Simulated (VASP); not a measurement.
# H2CClF: interstitial H from one void to a neighbouring one, part 3 of 5

How hard is this move in H2CClF: interstitial H from one void to a neighbouring one? Both ends are relaxed first, then a band of images between them. The start is a cell from a database of measured crystal structures.

VASP 6.6.1, plane waves and PAW; the level of theory is named at each step.

So far. Step 2 (Relax the host): An edge changed by 7 % against the database cell. Step 3 (Relax the host again, on a new basis): The start already met the threshold, so nothing moved.

**4. Relax the start (continued)**

Level of this step: LDA, spin-polarised, with small moments to start from; plane waves and PAW (Cl, F, C, H) (VASP).

From OUTCAR (step 4):

```text
 Found      8 irreducible k-points:

   k-points           NKPTS =      8   k-points in BZ     NKDIM =      8   number of bands    NBANDS=     74

   dimension x,y,z NGX =    30 NGY =   30 NGZ =   32
   dimension x,y,z NGXF=    60 NGYF=   60 NGZF=   64

   ENCUT  =  400.0 eV  29.40 Ry    5.42 a.u.   9.99  9.99 10.59*2*pi/ulx,y,z

   NELECT =      81.0000    total number of electrons

 E-fermi :   1.8239

 spin component 1
 k-point     1 :       0.0000    0.0000    0.0000
  band No.  band energies     occupation
    ...
     37      -1.7070      1.00000
     38      -1.0305      1.00000
     39      -0.8256      1.00000
     40      -0.6690      1.00000
     41       1.2908      1.00000
     42       5.3622      0.00000
     43       5.7849      0.00000
     44       5.9755      0.00000
     45       6.1308      0.00000
     46       6.3776      0.00000
    ...

 k-point     2 :       0.5000    0.0000   -0.0000
  band No.  band energies     occupation
    ...
     37      -1.3379      1.00000
     38      -1.1296      1.00000
     39      -1.0965      1.00000
     40      -0.9902      1.00000
     41       1.3642      1.00000
     42       5.3795      0.00000
     43       5.6274      0.00000
     44       5.8983      0.00000
     45       6.2636      0.00000
     46       6.4534      0.00000
    ...

 k-point     3 :       0.0000    0.5000    0.0000
  band No.  band energies     occupation
    ...
     37      -1.3454      1.00000
     38      -1.2079      1.00000
     39      -1.0696      1.00000
     40      -0.9574      1.00000
     41       1.3515      1.00000
     42       5.3592      0.00000
     43       5.5333      0.00000
     44       5.8986      0.00000
     45       6.1145      0.00000
     46       6.5649      0.00000
    ...

 k-point     4 :       0.5000    0.5000    0.0000
  band No.  band energies     occupation
    ...
     37      -1.4166      1.00000
     38      -1.1585      1.00000
     39      -0.9610      1.00000
     40      -0.7519      1.00000
     41       1.0378      1.00000
     42       5.2144      0.00000
     43       5.5718      0.00000
     44       5.8524      0.00000
     45       6.0877      0.00000
     46       6.6265      0.00000
    ...

  Total       -4.7783361     -4.0345396     -3.6686259      0.1970034     -0.2146170     -0.3113654
  in kB      -33.9414070    -28.6580822    -26.0589296      1.3993515     -1.5244646     -2.2116865
  external PRESSURE =     -29.5528063 kB  Pullay stress =       0.0000000 kB

  energy-cutoff  :      400.00
  volume of cell :      225.56
      direct lattice vectors                 reciprocal lattice vectors
     4.743776155  3.876913677 -0.054740051     0.105811597  0.128968567  0.035559573
    -4.743776155  3.876913677  0.054740051    -0.105811597  0.128968567 -0.035559573
    -2.068844499  0.000000000  6.156084561     0.001881759  0.000000000  0.163073307

 POSITION                                       TOTAL-FORCE (eV/Angst)
 -----------------------------------------------------------------------------------
     -2.14784      5.61385      3.95037        -0.000087     -0.042111      0.001321
     -2.17663      2.17634      3.77595        -0.014434      0.014602      0.018138
     -4.72329      4.06844      2.42791        -0.002167      0.010389      0.027447
      0.08067      3.88752      2.32469         0.001950      0.001995     -0.001138
     -1.23139      5.67286      0.07749         0.039606      0.021040      0.007876
     -3.21783      1.68020      6.06432        -0.018424     -0.010597     -0.003765
      1.20386      3.65516      0.03174        -0.009728      0.000714      0.000697
     -3.60925      3.55686      0.14674        -0.011904      0.030698      0.008829
     -3.36113      6.30977      5.01368         0.023627     -0.017922      0.018410
     -3.38943      2.53277      4.99484         0.011414      0.003755     -0.012557
     -3.46169      4.42261      1.21153         0.025495     -0.016413     -0.028552
      1.29511      4.42636      1.17230         0.024015      0.005011      0.013697
      0.39051      2.25755      4.51214        -0.034299     -0.006988     -0.028398
     -4.38677      2.36562      4.55332         0.007858     -0.004966     -0.001225
     -2.48285      4.24119      1.68518         0.009450     -0.002623      0.002040
      2.29186      4.27878      1.62128         0.005872     -0.004028      0.003612
      1.62876      3.49786      5.09892        -0.030784      0.035666      0.002302
     -3.23494      3.56908      5.33800         0.012593     -0.008270     -0.000918
      1.13882      1.58001      0.80713        -0.021354     -0.006407     -0.010765
      1.08188      5.47557      0.91112         0.002772     -0.022518     -0.007902
     -1.19604      7.64332      3.91115        -0.021471      0.018970     -0.009148
 -----------------------------------------------------------------------------------
    total drift:                               -0.011552      0.000982     -0.012480

  FREE ENERGIE OF THE ION-ELECTRON SYSTEM (eV)
  ---------------------------------------------------
  free  energy   TOTEN  =       -99.0371450172 eV

  energy  without entropy=      -99.0371450172  energy(sigma->0) =      -99.03714502

 total charge
# of ion       s       p       d       tot
------------------------------------------
    1        1.606   3.486   0.000   5.091
    2        1.604   3.494   0.000   5.098
    3        1.611   3.465   0.000   5.076
    4        1.601   3.501   0.000   5.102
    5        1.773   4.373   0.000   6.145
    6        1.772   4.372   0.000   6.145
    7        1.772   4.372   0.000   6.145
    8        1.773   4.371   0.000   6.144
    9        0.834   1.637   0.000   2.471
   10        0.834   1.635   0.000   2.469
   11        0.837   1.631   0.000   2.469
   12        0.833   1.636   0.000   2.469
   13        0.624   0.046   0.000   0.671
   14        0.623   0.046   0.000   0.669
   15        0.625   0.046   0.000   0.671
   16        0.624   0.046   0.000   0.670
   17        0.623   0.046   0.000   0.669
   18        0.625   0.046   0.000   0.671
   19        0.624   0.046   0.000   0.670
   20        0.623   0.046   0.000   0.670
   21        0.396   0.006   0.000   0.402
--------------------------------------------------
tot         22.238  38.349   0.000  60.587

 magnetization (x)
# of ion       s       p       d       tot
------------------------------------------
    1        0.005   0.060   0.000   0.065
    2        0.004   0.032   0.000   0.035
    3        0.024  -0.006   0.000   0.018
    4       -0.000   0.000   0.000   0.000
    5        0.000   0.001   0.000   0.001
    6        0.000   0.002   0.000   0.002
    7        0.000   0.000   0.000   0.000
    8        0.002   0.018   0.000   0.019
    9        0.001   0.000   0.000   0.001
   10        0.001   0.002   0.000   0.003
   11        0.011   0.059   0.000   0.070
   12        0.000   0.000   0.000   0.000
   13       -0.000   0.000   0.000  -0.000
   14        0.000   0.000   0.000   0.001
   15       -0.000   0.001   0.000   0.000
   16        0.000   0.000   0.000   0.000
   17        0.000   0.000   0.000   0.000
   18        0.001   0.000   0.000   0.001
   19        0.000   0.001   0.000   0.001
   20        0.000   0.000   0.000   0.000
   21        0.301   0.001   0.000   0.301
--------------------------------------------------
tot          0.348   0.171   0.000   0.520

[... 1 part as in an earlier step ...]

[... 11 further parts left out ...]
```

CONTCAR:

```
H9C4Cl4F4
   1.00000000000000
     4.7437761552000000    3.8769136772000001   -0.0547400515000000
    -4.7437761552000000    3.8769136772000001    0.0547400515000000
    -2.0688444992999999    0.0000000000000000    6.1560845606000001
  Cl              F               C               H
     4     4     4     9
Direct
     0.6372173401548759    0.8108027787829385    0.6401586299202884
     0.1846378610767344    0.3767214167399672    0.6116601262720786
     0.1112575414211936    0.9381444260602971    0.3870390752832421
     0.5925686478648087    0.4101680048282803    0.3792465453510593
     0.6040804814585536    0.8591595242629182    0.0103188296695355
     0.0918547824512769    0.3415320831944033    0.9828739288665753
     0.5999115585785839    0.3428887925793922    0.0074407777855533
     0.0820405438989417    0.8354066169620237    0.0171370873249980
     0.6363991399445303    0.9911236662031342    0.8112729410874696
     0.1456208423343499    0.5076742624806426    0.8081466733433273
     0.2471717953329364    0.8935831844993806    0.1910533957851727
     0.7495848952687907    0.3921374480348290    0.1936078991491889
     0.4929233315261130    0.0893828224768498    0.7365440151334069
     0.0028336071484026    0.6073478767768040    0.7342702284960785
     0.3441903343314951    0.7497701719994762    0.2701364534088271
     0.8519853353796214    0.2516702690564750    0.2687001177930406
     0.8047710339940438    0.0974560541572361    0.8345622726634386
     0.3078213506024794    0.6127762450695602    0.8643976441081005
     0.3529735176353176    0.0545700421852887    0.1337641613221046
     0.8530514074551876    0.5593016655370313    0.1506145965582526
     0.9982711888417650    0.9732239661130658    0.6355529580782522
```

The steps of the relaxation (22 of 48):

| step | energy less that of the first step (eV) | largest force (eV/Å) |
| --- | --- | --- |
| 1 | 0.0000 | 3.3762 |
| 3 | -0.2557 | 0.6602 |
| 5 | -0.2931 | 0.5570 |
| 8 | -0.3560 | 0.6588 |
| 10 | -0.3757 | 0.5126 |
| 12 | -0.3955 | 0.4450 |
| 14 | -0.4179 | 0.2257 |
| 17 | -0.4305 | 0.3248 |
| 19 | -0.4378 | 0.1938 |
| 21 | -0.4467 | 0.2422 |
| 23 | -0.4475 | 0.3115 |
| 26 | -0.4608 | 0.1008 |
| 28 | -0.4640 | 0.1203 |
| 30 | -0.4655 | 0.1952 |
| 32 | -0.4687 | 0.1553 |
| 35 | -0.4713 | 0.0886 |
| 37 | -0.4729 | 0.1032 |
| 39 | -0.4741 | 0.1464 |
| 41 | -0.4765 | 0.1119 |
| 44 | -0.4792 | 0.1650 |
| 46 | -0.4805 | 0.0649 |
| 48 | -0.4811 | 0.0472 |

The atoms that moved most (Å):

| atom | dx | dy | dz | length |
| --- | --- | --- | --- | --- |
| H21 | 0.182 | -0.116 | -0.173 | 0.277 |
| Cl2 | -0.059 | 0.219 | -0.104 | 0.249 |
| Cl1 | -0.063 | -0.219 | 0.073 | 0.240 |
| Cl3 | 0.009 | 0.179 | 0.081 | 0.196 |
| F8 | -0.055 | -0.126 | 0.057 | 0.149 |
| H18 | -0.102 | 0.021 | 0.088 | 0.136 |
| F5 | -0.022 | 0.080 | 0.102 | 0.131 |
| H19 | 0.073 | 0.007 | -0.107 | 0.130 |

Final coordinates:

```xyz
21
Lattice="4.7438 3.8769 -0.0547 -4.7438 3.8769 0.0547 -2.0688 0.0000 6.1561" Properties=species:S:1:pos:R:3 pbc="T T T"
Cl   -2.1478    5.6138    3.9504
Cl   -2.1766    2.1763    3.7759
Cl   -4.7233    4.0684    2.4279
Cl    0.0807    3.8875    2.3247
F    -3.3002    5.6729    6.2336
F    -3.2178    1.6802    6.0643
F     1.2039    3.6552    0.0317
F    -3.6093    3.5569    0.1467
C    -3.3611    6.3098    5.0137
C    -3.3894    2.5328    4.9948
C    -3.4617    4.4226    1.2115
C     1.2951    4.4264    1.1723
H     0.3905    2.2576    4.5121
H    -4.3868    2.3656    4.5533
H    -2.4829    4.2412    1.6852
H     2.2919    4.2788    1.6213
H     1.6288    3.4979    5.0989
H    -3.2349    3.5691    5.3380
H     1.1388    1.5800    0.8071
H     1.0819    5.4756    0.9111
H    -1.1960   -0.1105    3.9111
```

Numbers from this step:

```yaml
electronic_cycles: 278
electrons: 81
free_energy_toten: -99.0371 eV
fermi_energy: 1.824 eV
moment_of_the_cell_from_the_last_line_of_the_log: 1 μB
gap_on_the_k_mesh: 1.177 eV
least_direct_gap_on_the_k_mesh: 1.580 eV
```

Spin moment in the PAW sphere by atom:

| atom | spin moment in the PAW sphere (μB) |
| --- | --- |
| Cl1 | 0.065 |
| Cl2 | 0.035 |
| Cl3 | 0.018 |
| Cl4 | 0.000 |
| F5 | 0.001 |
| F6 | 0.002 |
| F7 | 0.000 |
| F8 | 0.019 |
| C9 | 0.001 |
| C10 | 0.003 |
| C11 | 0.070 |
| C12 | 0.000 |
| H13 | 0.000 |
| H14 | 0.001 |
| H15 | 0.000 |
| H16 | 0.000 |
| H17 | 0.000 |
| H18 | 0.001 |
| H19 | 0.001 |
| H20 | 0.000 |
| H21 | 0.301 |

The run ended after 48 ionic steps, 0.481 eV below its first step, once the forces on the free atoms met EDIFFG = -0.05.

Measured cost of this study's runs, whether or not they are used above (VASP), all on 3 MPI ranks of Intel Xeon Platinum 8488C (Sapphire Rapids), shared host:

| run | level | formula | atoms | k-mesh | cutoff | runs | wall time |
| --- | --- | --- | --- | --- | --- | --- | --- |
| cell relaxation | LDA | H2CClF | 10 | 3×4×3 | 520 eV | 1 | 3.2 min |
| cell relaxation | LDA | H2CClF | 10 | 4×4×3 | 520 eV | 1 | 16 s |
| relaxation of atoms | LDA, spin-polarised | H9C4Cl4F4 | 21 | 2×2×2 | 400 eV | 2 | 12 to 14 min each |

[end of part 3 of 5]

[Lines on the potential files, build, host, timing and source positions are cut from VASP's logs without a mark.]

[Logs are printed without paths, hosts, clocks, repeated set-up lines and the standing remarks that a program may print on its own settings, such as how far it seeks lower states.]

[Hosts, paths, dates, database ids (printed as entryN), source tags and the programs' standing remarks are cut or masked in the printed files.]

[Runs that stopped without an error message from VASP are left out.]
